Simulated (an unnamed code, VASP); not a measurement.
# AlAs: VASP beside the unnamed code, part 3 of 3

Wanted: the spread between two codes on one cell, functional and k mesh. The cell is taken from a series of VASP runs on this material, whose earlier steps may have relaxed, scaled or displaced it; both programs get it as it stands.

VASP 6.6.1 and the unnamed code.

So far: Set-up; the unnamed code: zone-centre phonons, LDA; VASP: zone-centre phonons, LDA; Comparison.

**5. The unnamed code: relaxation of cell and atoms, HSE06**

Level of this step: the unnamed code beside VASP: Kohn-Sham DFT, plane waves, HSE06 (unnamed code).

The relaxed volume is the usual yardstick between codes: its relative difference is about their pressure difference at one cell divided by the bulk modulus. The cell compared in this pair holds 45.35 Å³, against 44.79 Å³ for the pair before.

The cell is taken from a series of VASP runs on this material, whose earlier steps may have relaxed, scaled or displaced it; both programs get it as it stands.

input.yaml

```yaml
crystal:
  lattice:
    - [0.0, 2.8304, 2.8304]
    - [2.8304, 0.0, 2.8304]
    - [2.8304, 2.8304, 0.0]
  atoms:
    - { symbol: As, position: [0.75, 0.75, 0.75] }
    - { symbol: Al, position: [0.0, 0.0, 0.0] }
hamiltonian:
  xc: { exchange: pbe, correlation: pbe, exx: { coeff: 0.25, omega: 0.2 } }
  pseudopotentials: { kind: paw }
kpoints:
  mp_grid: { grid: [6, 6, 6] }
scf:
  occupations: { method: gaussian, width: 0.03 }
relax:
  f_tol: 0.01
  max_steps: 60
  cell: { stress_tol: 0.05 }
output:
  forces: true
  stress: true
```

Started as:

```
> dft run input.yaml --threads 4 --pin off --max-ram 9216MiB --backend cpu --events-out ev --progress --plain --runs-dir out
```

Numbers of over 12 decimals in the logs are rounded to 6 here.

Log:

```text
[...]
Crystal: 2 atoms, lattice volume = 45.350 Å³
Basis set: ecut = 420 eV, 893 PW (Γ), exchange–correlation on 54×54×54 points (8 copies of the dense FFT grid, shifted against one another)
Bands: 13, of which v1, the nominal top of the filled ones, is band 9 counted from 1 (8 counted from 0)
Symmetry: 24 space group operations
[...]
k-points: 16 of 216 (time reversal used)
[...]
--- Relaxed structure (3 steps of the walk, 3 accepted, 1 SCFs on fresh bases) ---
  F+E_penalty+E_count = -5396.32596459 eV   max|allowed force component| = 4.044e-17 eV/Å   (the final SCF, on the basis selected at the relaxed cell)
  cell:  # Å, volume = 45.8684 Å³
    - [0, 2.841152, 2.841152]
    - [2.841152, 0, 2.841152]
    - [2.841152, 2.841152, 0]
  atoms:
    - { symbol: As, position: [0.750000, 0.750000, 0.750000] }
    - { symbol: Al, position: [0, 0, 0] }
[key lines of the parts left out:]
Free energy (F): -5396.325965 eV
Fermi energy:    6.849977 eV
P = ⅓ Tr σ = 0.0038 GPa (0.038 kbar)
```

The job ended after 38 s (4 threads of Arm Neoverse V1, shared host; peak memory 1.3 GiB).

**6. VASP: relaxation of cell and atoms, HSE06**

The same cell, functional, mesh and smearing now go to VASP, with its own data sets and cutoff.

The run reads the wave functions of an earlier VASP run, which isn't shown here.

INCAR

```
SYSTEM = AlAs
PREC = Accurate
ENCUT = 450
EDIFF = 1E-07
NELM = 100
ISMEAR = 0
SIGMA = 0.03
LREAL = .FALSE.
ALGO = Normal
LHFCALC = .TRUE.
AEXX = 0.25
GGA = PE
HFSCREEN = 0.2
LASPH = .TRUE.
NBANDS = 10
PRECFOCK = Fast
LORBIT = 11
LWAVE = .FALSE.
LCHARG = .FALSE.
KPAR = 2
IBRION = 2
NSW = 50
ISIF = 3
EDIFFG = -0.002
```

POSCAR

```
AlAs
1.0
    0.0000000000      2.8304000000      2.8304000000
    2.8304000000      0.0000000000      2.8304000000
    2.8304000000      2.8304000000      0.0000000000
As Al
1 1
Direct
    0.7500000000      0.7500000000      0.7500000000
    0.0000000000      0.0000000000      0.0000000000
```

KPOINTS

```
Automatic mesh
0
Gamma
6 6 6
0 0 0
```

Potentials, in the order of the species: As and Al (PBE family, release 64).

Started as:

```
> mpirun -np 2 vasp_std
```

Log:

```text
[banner, memory and clock lines left out]
running    2 mpi-ranks, on    1 nodes
[...]
LDA part: xc-table for (Slater+PW92), standard interpolation
 found WAVECAR, reading the header
 POSCAR, INCAR and KPOINTS ok, starting setup
[...]
reading WAVECAR
 the WAVECAR file was read successfully
 initial charge from wavefunction
 entering main loop
       N       E                     dE             d eps       ncg     rms          rms(c)
DAV:   1    -0.109904311186E+02   -0.10990E+02   -0.77206E-01   396   0.496E+00    0.892E+00
DAV:   2    -0.109954583300E+02   -0.50272E-02   -0.11533E-02   356   0.705E-01    0.578E+00
DAV:   3    -0.109945184914E+02    0.93984E-03   -0.37064E-04   386   0.134E-01    0.353E+00
DAV:   4    -0.109941512764E+02    0.36722E-03   -0.97501E-05   348   0.602E-02    0.207E+00
[...]
DAV:  12    -0.109939782968E+02   -0.18638E-06   -0.59462E-08   298   0.167E-03    0.227E-02
DAV:  13    -0.109939784095E+02   -0.11276E-06   -0.25239E-08   196   0.112E-03    0.131E-02
[...]
DAV:  12    -0.109944587561E+02    0.53494E-07   -0.80938E-09   164   0.560E-04
   2 F= -.10994459E+02 E0= -.10994459E+02  d E =-.480293E-03
 trial-energy change:   -0.000480  1 .order   -0.000507   -0.002438    0.001424
 step:   0.6216(harm=  0.6312)  dis= 0.00000  next Energy=   -10.994730 (dE=-0.751E-03)
[...]
N       E                     dE             d eps       ncg     rms          rms(c)
DAV:   1    -0.109949627332E+02   -0.50392E-03   -0.66715E-03   334   0.399E-01    0.104E-01
DAV:   2    -0.109948122803E+02    0.15045E-03   -0.15733E-04   358   0.752E-02    0.640E-02
DAV:   3    -0.109947435377E+02    0.68743E-04   -0.15035E-04   330   0.522E-02    0.227E-02
DAV:   4    -0.109947340077E+02    0.95300E-05   -0.36284E-05   346   0.271E-02    0.133E-02
DAV:   5    -0.109947313735E+02    0.26342E-05   -0.44755E-06   348   0.101E-02    0.165E-02
DAV:   6    -0.109947304602E+02    0.91330E-06   -0.96563E-07   348   0.481E-03    0.127E-02
DAV:   7    -0.109947302578E+02    0.20243E-06   -0.33268E-07   332   0.271E-03    0.940E-03
DAV:   8    -0.109947302400E+02    0.17729E-07   -0.98966E-08   166   0.156E-03
   3 F= -.10994730E+02 E0= -.10994730E+02  d E =-.751777E-03
[...]
reached required accuracy - stopping structural energy minimisation
```

Parts of OUTCAR (step 6):

```text
  Total       -0.0000217     -0.0000217     -0.0000217      0.0000000      0.0000000     -0.0000000
  in kB       -0.0007613     -0.0007613     -0.0007613      0.0000000      0.0000000     -0.0000000
  external PRESSURE =      -0.0007613 kB  Pullay stress =       0.0000000 kB

 POSITION                                       TOTAL-FORCE (eV/Angst)
 -----------------------------------------------------------------------------------
      4.25728      4.25728      4.25728        -0.000000      0.000000     -0.000000
      0.00000      0.00000      0.00000         0.000000     -0.000000      0.000000
 -----------------------------------------------------------------------------------
    total drift:                               -0.000000      0.000000      0.000000

  FREE ENERGIE OF THE ION-ELECTRON SYSTEM (eV)
  ---------------------------------------------------
  free  energy   TOTEN  =       -10.9947302400 eV

  energy  without entropy=      -10.9947302400  energy(sigma->0) =      -10.99473024

 reached required accuracy - stopping structural energy minimisation

[... 3 further parts left out ...]
[key lines of the parts left out:]
E-fermi :   3.5324
```

**7. Comparison**

What differs besides the data sets and the points named for the pairs above, as far as they apply: exact exchange at q = 0 is treated differently, which shows on coarse meshes; VASP keeps PBE cores, the unnamed code makes them for the functional; both relaxations stop at a tolerance, which leaves soft axes loose, and VASP keeps its plane-wave basis; the unnamed code adds a Pulay correction to the stress that steers its cell, VASP none; VASP takes a coarser grid for exact exchange (PRECFOCK = Fast). Total energies have different zeros and are not compared.

Compared:

```tsv
quantity	unnamed code	VASP	difference
volume (Å³)	45.87	45.73	+0.31 %
edge a after relaxation, in the typed setting (Å)	4.018	4.014	+0.10 %
```

The walks stopped with 0.00 GPa left in the unnamed code and 0.00 GPa in VASP; each walk ends within a tolerance, so the volume difference is uncertain by about these residues over the bulk modulus, most in soft cells.

**8. Outcome**

- r.m.s. difference of the optical zone-centre modes, each program's sorted by frequency (zone-centre phonons, LDA): 2.4 cm⁻¹
- difference in ε∞ xx (zone-centre phonons, LDA): -1.7 %
- difference in volume (relaxation of cell and atoms, HSE06): 0.31 %

What this shows: The difference in volume is 0.31 % (relaxation of cell and atoms, HSE06), within the 1.2 % picked in this series as the mark of a large difference, as far as the stopping tolerances let one tell. Among the rows given in per cent, the largest difference of the zone-centre phonons, LDA pair is in ε∞ xx, -1.7 %; the dielectric tensor converges slowly with the mesh, which the unnamed code refines and VASP takes as typed. How closely two codes agree says nothing of how well the functional describes the real material.

[Lines on the potential files, build, host, timing and source positions are cut from VASP's logs without a mark.]

[Logs are printed without paths, hosts, clocks, repeated set-up lines and the standing remarks that a program may print on its own settings, such as how far it seeks lower states.]

[Hosts, paths, dates, database ids (printed as entryN), source tags and the programs' standing remarks are cut or masked in the printed files.]
